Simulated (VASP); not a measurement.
# Sn4TeSe3 in VASP: a series of runs

Sn4TeSe3 is run at these levels: PBEsol; tasks: single point.

All numbers are computed with VASP 6.6.1; they aren't measurements. Logs are shortened: lines on timing, memory, paths and dates and some standing lists are left out, and cuts for length are marked.

## Step 1: The cell of the first run

The typed cell holds 8 atoms: a = 4.415 Å, b = 4.240 Å, c = 11.642 Å, α = 89.99°, β = 89.65°, γ = 90.00°.

## Step 2: Single point, PBEsol

Input file INCAR:

```
SYSTEM = Sn4TeSe3
ALGO     = Normal         ! electronic algorithm
EDIFF    = 1E-6           ! SCF threshold, eV
ENCUT    = 500            ! plane-wave cutoff, eV
GGA      = PS             ! functional
GGA_COMPAT= .False.      
ISIF     = 2              ! what is computed and relaxed
ISMEAR   = -1             ! smearing method
LASPH    = .True.         ! aspherical terms in the spheres
LCHARG   = .False.        ! write CHGCAR
LREAL    = .False.        ! projectors in reciprocal space
LWAVE    = .False.        ! write WAVECAR
NBANDS   = 50             ! bands
NELM     = 120            ! most SCF steps
PREC     = Accurate       ! precision mode
SIGMA    = 0.05           ! smearing width, eV
```

Input file KPOINTS:

```
k-points
0
Gamma
  4 4 2
  0 0 0
```

Input file POSCAR:

```
Sn4TeSe3
1.0
    4.4146509063     -0.0001974729      0.0318974572
    0.0001344847      4.2402481033      0.0002170086
   -0.0132810289      0.0006261579     11.6416691400
Sn Te Se
4 1 3
Direct
    0.5205887336      0.5170350388      0.3803193129
    0.8805476164      0.5169803858      0.8831926457
    0.3823072765      0.0170669304      0.6290323850
    0.0887393429      0.0170384944      0.1124307625
   -0.0111361301      0.0170237742      0.3654913711
    0.4993394313      0.5170428754      0.1444883972
    0.9620811604      0.5170217066      0.6503937124
    0.4640396701      0.0169303536      0.8635608147
```

Potentials or basis: VASP PAW PBE potentials, release 64 (Sn_d, Te, Se).

On the command line:

```bash
$ cat potpaw_PBE.64/Sn_d/POTCAR potpaw_PBE.64/Te/POTCAR potpaw_PBE.64/Se/POTCAR > POTCAR
$ mpirun -np 1 vasp_std > vasp.out
```

OUTCAR:

```text
SYSTEM = Sn4TeSe3
   EDIFF = 1E-6
   ENCUT = 500
   GGA = PS
   ISIF = 2
   ISMEAR = -1
   LASPH = .True.
   LREAL = .False.
   NELM = 120
   PREC = Accurate

 ion  position               nearest neighbor table
   1  0.521  0.517  0.380-   6 2.75   5 2.97   5 2.97   5 3.17   5 3.17   3 3.64   3 3.64
   2  0.881  0.517  0.883-   7 2.73   8 2.82   8 2.82   4 3.53   4 3.53
   3  0.382  0.017  0.629-   8 2.76   7 2.83   7 2.83   5 3.53   1 3.64   1 3.64
   4  0.089  0.017  0.112-   6 2.82   6 2.82   5 2.98   2 3.53   2 3.53
   5  0.989  0.017  0.365-   1 2.97   1 2.97   4 2.98   1 3.17   1 3.17   3 3.53
   6  0.499  0.517  0.144-   1 2.75   4 2.82   4 2.82
   7  0.962  0.517  0.650-   2 2.73   3 2.83   3 2.83
   8  0.464  0.017  0.864-   3 2.76   2 2.82   2 2.82

  LATTYP: Found a triclinic cell.
 ALAT       =    12.4255132863
 B/A-ratio  =     0.3552984929
 C/A-ratio  =     0.3412533562
 COS(alpha) =     0.0000126449
 COS(beta)  =     0.0001028015
 COS(gamma) =     0.3495979329

  Lattice vectors:

 A1 = (   4.4279319352,  -0.0008236308, -11.6097716828)
 A2 = (   4.4146509063,  -0.0001974729,   0.0318974572)
 A3 = (  -0.0001344847,  -4.2402481033,  -0.0002170086)

Analysis of symmetry for initial positions (statically):
=====================================================================
 Subroutine PRICEL returns:
 Original cell was already a primitive cell.

 Routine SETGRP: Setting up the symmetry group for a
 triclinic supercell.

 Subroutine GETGRP returns: Found  1 space group operations
 (whereof  1 operations were pure point group operations)
 out of a pool of  2 trial point group operations.

The static configuration has the point symmetry C_1 .

Analysis of symmetry for dynamics (positions and initial velocities):
=====================================================================
 Subroutine PRICEL returns:
 Original cell was already a primitive cell.

 Routine SETGRP: Setting up the symmetry group for a
 triclinic supercell.

 Subroutine GETGRP returns: Found  1 space group operations
 (whereof  1 operations were pure point group operations)
 out of a pool of  2 trial point group operations.

The dynamic configuration has the point symmetry C_1 .

 Subroutine INISYM returns: Found  1 space group operations
 (whereof  1 operations are pure point group operations),
 and found     1 'primitive' translations

----------------------------------------------------------------------------------------

                                     Primitive cell

  volume of cell :     217.9247

  direct lattice vectors                    reciprocal lattice vectors
     4.414650906 -0.000197473  0.031897457     0.226516610 -0.000007197  0.000258415
     0.000134485  4.240248103  0.000217009     0.000010641  0.235835257 -0.000012672
    -0.013281029  0.000626158 11.641669140    -0.000620642 -0.000004376  0.085897628

  length of vectors
     4.414766145  4.240248111 11.641676732     0.226516757  0.235835258  0.085899870

  position of ions in fractional coordinates (direct lattice)
     0.520588734  0.517035039  0.380319313
     0.880547616  0.516980386  0.883192646
     0.382307277  0.017066930  0.629032385
     0.088739343  0.017038494  0.112430762
     0.988863870  0.017023774  0.365491371
     0.499339431  0.517042875  0.144488397
     0.962081160  0.517021707  0.650393712
     0.464039670  0.016930354  0.863560815

  ion indices of the primitive-cell ions
   primitive index   ion index
                 1           1
                 2           2
                 3           3
                 4           4
                 5           5
                 6           6
                 7           7
                 8           8

----------------------------------------------------------------------------------------

 KPOINTS: k-points

Automatic generation of k-mesh.
 Grid dimensions read from file:
 generate k-points for:    4    4    2

 Generating k-lattice:

  Cartesian coordinates                     Fractional coordinates (reciprocal lattice)
     0.056629152 -0.000001799  0.000064604     0.250000000 -0.000000000  0.000000000
     0.000002660  0.058958814 -0.000003168     0.000000000  0.250000000 -0.000000000
    -0.000310321 -0.000002188  0.042948814     0.000000000  0.000000000  0.500000000

  Length of vectors
     0.056629189  0.058958814  0.042949935

  Shift w.r.t. Gamma in fractional coordinates (k-lattice)
     0.000000000  0.000000000  0.000000000

 -----------------------------------------------------------------------------
|                                                                             |
|           W    W    AA    RRRRR   N    N  II  N    N   GGGG   !!!           |
|           W    W   A  A   R    R  NN   N  II  NN   N  G    G  !!!           |
|           W    W  A    A  R    R  N N  N  II  N N  N  G       !!!           |
|           W WW W  AAAAAA  RRRRR   N  N N  II  N  N N  G  GGG   !            |
|           WW  WW  A    A  R   R   N   NN  II  N   NN  G    G                |
|           W    W  A    A  R    R  N    N  II  N    N   GGGG   !!!           |
|                                                                             |
|     Your reciprocal lattice and k-lattice belong to different lattice       |
|     classes:                                                                |
|                                                                             |
|        The reciprocal lattice is simple monoclinic,                         |
|        whereas your k-lattice is triclinic.                                 |
|                                                                             |
|     Results are often still useful ...                                      |
|                                                                             |
 -----------------------------------------------------------------------------

 Subroutine IBZKPT returns following result:
 ===========================================

 Found     20 irreducible k-points:

 Following reciprocal coordinates:
            Coordinates               Weight
  0.000000  0.000000  0.000000      1.000000
  0.250000  0.000000  0.000000      2.000000
  0.500000  0.000000  0.000000      1.000000
 -0.000000  0.250000  0.000000      2.000000
  0.250000  0.250000  0.000000      2.000000
 -0.250000  0.250000 -0.000000      2.000000
[... 12 lines left out ...]
  0.250000  0.500000  0.500000      2.000000
  0.500000  0.500000  0.500000      1.000000
   k-points           NKPTS =     20   k-points in BZ     NKDIM =     20   number of bands    NBANDS=     50
   number of dos      NEDOS =    301   number of ions     NIONS =      8
   total plane-waves  NPLWV =  92160
   dimension x,y,z NGX =    32 NGY =   32 NGZ =   90
   dimension x,y,z NGXF=    64 NGYF=   64 NGZF=  180
   ions per type =               4   1   3
   NGX,Y,Z   is equivalent  to a cutoff of  12.05, 12.55, 12.85 a.u.
   NGXF,Y,Z  is equivalent  to a cutoff of  24.10, 25.09, 25.70 a.u.
 SYSTEM =  Sn4TeSe3
   PREC   = accura    normal or accurate (medium, high low for compatibility)
   ISTART =      0    job   : 0-new  1-cont  2-samecut
   ICHARG =      2    charge: 1-file 2-atom 10-const
   ISPIN  =      1    spin polarized calculation?
   LNONCOLLINEAR =      F non collinear calculations
   LSORBIT =      F    spin-orbit coupling
   LASPH  =      T    aspherical Exc in radial PAW
   ENCUT  =  500.0 eV  36.75 Ry    6.06 a.u.   8.05  7.73 21.23*2*pi/ulx,y,z
   NELM   =    120;   NELMIN=  2; NELMDL= -5     # of ELM steps
   EDIFF  = 0.1E-05   stopping-criterion for ELM
   LREAL  =      F    real-space projection
   EDIFFG = 0.1E-04   stopping-criterion for IOM
   NSW    =      0    number of steps for IOM
   IBRION =     -1    ionic relax: 0-MD 1-quasi-New 2-CG
   NFREE  =      0    steps in history (QN), initial steepest desc. (CG)
   ISIF   =      2    stress and relaxation
   ISYM   =      2    0-nonsym 1-usesym 2-fastsym
   POTIM  = 0.5000    time-step for ionic-motion
   TEBEG  =    0.0;   TEEND  =   0.0 temperature during run
   PSTRESS=    0.0 pullay stress
   NELECT =      80.0000    total number of electrons
   NUPDOWN=      -1.0000    fix difference up-down
   EMIN   =  10.00;   EMAX   =-10.00  energy-range for DOS
   EFERMI =   0.00;   METHOD = LEGACY
   ISMEAR =    -1;   SIGMA  =   0.05  broadening in eV -4-tet -1-fermi 0-gaus
   EFERMI_NEDOS =   21; number of points for ismear=-14 and -15
   IALGO  =     38    algorithm
   IMIX   =      4    mixing-type and parameters
     AMIX     =   0.40;   BMIX     =  1.00
     AMIX_MAG =   1.60;   BMIX_MAG =  1.00
  volume/ion in A,a.u.               =      27.24       183.83
  Fermi-wavevector in a.u.,A,eV,Ry     =   1.172203  2.215142 18.695206  1.374059
  Thomas-Fermi vector in A             =   2.308635
   LORBIT       =      0    0 simple, 1 ext, 2 COOP (PROOUT), +10 PAW based schemes
   GGA     = PS    functional components
   LHFCALC =     F    Hartree Fock is set to
   AEXX    =    0.0000 exact exchange contribution
   IVDW    =     0    specifies the selected vdW correction
   LEPSILON=     F    determine dielectric tensor
   LRPA    =     F    only Hartree local field effects (RPA)
 non-spin polarized calculation
  energy-cutoff  :      500.00
  volume of cell :      217.92
 maximum number of plane-waves:      5560
   NGX = 17   NGY = 15   NGZ = 43

 number of electron      80.0000021 magnetization

 Free energy of the ion-electron system (eV)
  ---------------------------------------------------
  ext. energy  EPLUGINS =         0.00000000
  ---------------------------------------------------
  free energy    TOTEN  =       -35.16046402 eV

  energy without entropy =      -35.16013002  energy(sigma->0) =      -35.16029702

 E-fermi :   6.0522     XC(G=0):  -9.9235

 val. band max:        5.7953313564   @ k =   0.5000   0.0000   0.5000
 cond. band min:       6.2983988805   @ k =   0.0000   0.0000   0.0000
 fundamental gap:      0.5030675241
 Fermi energy:         6.0522301998

 k-point     1 :       0.0000    0.0000    0.0000
  band No.  band energies     occupation
      1     -15.4658      2.00000
      2     -15.4536      2.00000
      3     -15.4535      2.00000
      4     -15.4477      2.00000
      5     -15.4474      2.00000
      6     -15.4367      2.00000
[... 42 lines left out ...]
     49      10.3416      0.00000
     50      10.5176      0.00000

 k-point     2 :       0.2500    0.0000    0.0000
  band No.  band energies     occupation
      1     -15.4629      2.00000
      2     -15.4560      2.00000
      3     -15.4533      2.00000
      4     -15.4508      2.00000
      5     -15.4414      2.00000
      6     -15.4348      2.00000
[... 42 lines left out ...]
     49       9.9092      0.00000
     50      10.2257      0.00000

 k-point     3 :       0.5000    0.0000    0.0000
  band No.  band energies     occupation
      1     -15.4583      2.00000
      2     -15.4572      2.00000
      3     -15.4564      2.00000
      4     -15.4539      2.00000
      5     -15.4356      2.00000
      6     -15.4323      2.00000
[... 890 lines left out ...]
     49      10.4866      0.00000
     50      10.5164      0.00000

 k-point    20 :       0.5000    0.5000    0.5000
  band No.  band energies     occupation
      1     -15.4773      2.00000
      2     -15.4714      2.00000
      3     -15.4439      2.00000
      4     -15.4433      2.00000
      5     -15.4394      2.00000
      6     -15.4325      2.00000
[... 42 lines left out ...]
     49      11.8479      0.00000
     50      11.9522      0.00000

------------------------ aborting loop because EDIFF is reached ----------------------------------------

  FORCE on cell =-STRESS in cart. coord.  units (eV):
  Direction    XX          YY          ZZ          XY          YZ          ZX
  --------------------------------------------------------------------------------------
  -------------------------------------------------------------------------------------
  Total        0.0198420      0.0400383      0.0876007     -0.0005661     -0.0017699     -0.0105536
  in kB        0.1458780      0.2943603      0.6440387     -0.0041622     -0.0130120     -0.0775897
  external PRESSURE =       0.3614256 kB  Pullay stress =       0.0000000 kB

 VOLUME and BASIS-vectors are now :
 -----------------------------------------------------------------------------
  energy-cutoff  :      500.00
  volume of cell :      217.92
      direct lattice vectors                 reciprocal lattice vectors
     4.414650906 -0.000197473  0.031897457     0.226516610 -0.000007197  0.000258415
     0.000134485  4.240248103  0.000217009     0.000010641  0.235835257 -0.000012672
    -0.013281029  0.000626158 11.641669140    -0.000620642 -0.000004376  0.085897628

 POSITION                                       TOTAL-FORCE (eV/Angst)
 -----------------------------------------------------------------------------------
      2.29324      2.19249      4.44427        -0.000115     -0.000354      0.012679
      3.87565      2.19250     10.31004         0.008536     -0.000379      0.018297
      1.67940      0.07269      7.33519         0.010078     -0.000304     -0.012962
      0.39026      0.07230      1.31172        -0.011105     -0.000065     -0.015910
      4.36064      0.07222      4.28648        -0.001411      0.000095      0.009511
      2.20256      2.19238      1.69813         0.011804      0.000120     -0.007228
      4.23868      2.19252      7.60247        -0.009527      0.000183     -0.012573
      2.03711      0.07224     10.06809        -0.008260      0.000703      0.008186
 -----------------------------------------------------------------------------------
    total drift:                                0.000927     -0.000904      0.001311

  FREE ENERGIE OF THE ION-ELECTRON SYSTEM (eV)
  ---------------------------------------------------
  free  energy   TOTEN  =       -35.1604640160 eV

  energy  without entropy=      -35.1601300239  energy(sigma->0) =      -35.16029702
```

Wall time 2.7 min (1 thread of Intel Xeon 6975P-C, shared host); peak memory 0.39 GiB.

What came out:

```yaml
Free_energy: -35.1605 eV
Pressure: 0.0 GPa
Largest_force: 0.020 eV/Å
Band_gap_on_the_k_mesh: 0.50 eV (least direct gap 0.95 eV)
```

Forces in eV/Å, atoms in the order of the input:
```
Sn   0.000  0.000  0.013
Sn   0.009  0.000  0.018
Sn   0.010  0.000 -0.013
Sn  -0.011  0.000 -0.016
Te  -0.001  0.000  0.010
Se   0.012  0.000 -0.007
Se  -0.010  0.000 -0.013
Se  -0.008  0.001  0.008
```

Caveat: the PAW data sets were made with another functional, which shifts forces and pressure a little; spin-orbit coupling is left out, which moves the levels of the heavy elements. A k mesh can miss the band edges.

## Step 3: Single point, PBEsol

This run uses another cell than the first one, of 27.32 Å³/atom.

Input file INCAR:

```
SYSTEM = Sn4TeSe3
ALGO = Normal ; EDIFF = 1E-6
ENCUT = 500 ; GGA = PS
GGA_COMPAT = .False. ; ISIF = 2
ISMEAR = -1 ; LASPH = .True.
LCHARG = .False. ; LREAL = .False.
LWAVE = .False. ; NBANDS = 50
NELM = 120 ; PREC = Accurate
SIGMA = 0.03
```

Input file KPOINTS:

```
k-points
0
Gamma
  4 6 2
  0 0 0
```

Input file POSCAR:

```
Sn4TeSe3
1.0
    4.4459437955      0.0000000000      0.0293351840
    0.0000000000      4.2320323273      0.0000000000
   -0.0199842503      0.0000000000     11.6141681807
Sn Te Se
4 1 3
Direct
    0.5504629545      0.5000000000      0.3765215023
    0.9043637902      0.5000000000      0.8809010240
    0.4039071746      0.0000000000      0.6253838735
    0.1191454053      0.0000000000      0.1080458321
    0.0163310435      0.0000000000      0.3607425010
    0.5278885776      0.5000000000      0.1406307482
    0.9873697163      0.5000000000      0.6477301000
    0.4905313381      0.0000000000      0.8600434188
```

Potentials or basis: VASP PAW PBE potentials, release 64 (Sn_d, Te, Se).

On the command line:

```bash
$ cat potpaw_PBE.64/Sn_d/POTCAR potpaw_PBE.64/Te/POTCAR potpaw_PBE.64/Se/POTCAR > POTCAR
$ mpirun -np 1 vasp_std > vasp.out
```

It took 3.5 min on 1 thread of Intel Xeon 6975P-C, shared host; peak memory 0.41 GiB.

Results (log left out):

```
Free energy            : -35.1018 eV
Pressure               : 0.0 GPa
Largest force          : 0.024 eV/Å
Band gap on the k mesh : 0.53 eV (least direct gap 0.61 eV)
```

Forces in eV/Å, atoms in the order of the input:
```
Sn  -0.009  0.000  0.015
Sn   0.009  0.000  0.014
Sn   0.012  0.000 -0.021
Sn  -0.011  0.000 -0.010
Te   0.009  0.000  0.008
Se   0.011  0.000 -0.011
Se  -0.014  0.000 -0.008
Se  -0.008  0.000  0.013
```

Levels at points of the mesh, in eV from the valence-band top:
```csv
k point,band 37,band 38,band 39,band 40,band 41,band 42,band 43,band 44
"(0.00, 0.00, 0.00)",-1.52,-1.33,-0.76,-0.44,0.53,2.64,2.89,2.96
"(0.50, 0.00, 0.00)",-0.82,-0.78,-0.49,-0.04,1.05,1.13,1.16,1.43
"(0.00, 0.50, 0.00)",-1.09,-0.95,-0.65,-0.36,0.75,0.98,1.17,1.29
"(0.50, 0.50, 0.00)",-2.33,-2.28,-1.66,-1.30,2.51,2.57,2.96,3.05
"(0.00, 0.00, 0.50)",-1.96,-1.74,-0.68,-0.42,2.30,2.40,2.53,2.71
"(0.50, 0.00, 0.50)",-0.52,-0.51,-0.46,0.00,1.04,1.09,1.22,1.49
"(0.00, 0.50, 0.50)",-1.15,-1.07,-0.90,-0.49,1.19,1.26,1.39,1.41
"(0.50, 0.50, 0.50)",-1.78,-1.63,-1.49,-1.23,2.10,2.23,2.36,2.50
```

Caveat: the PAW data sets were made with another functional, which shifts forces and pressure a little; spin-orbit coupling is left out, which moves the levels of the heavy elements.
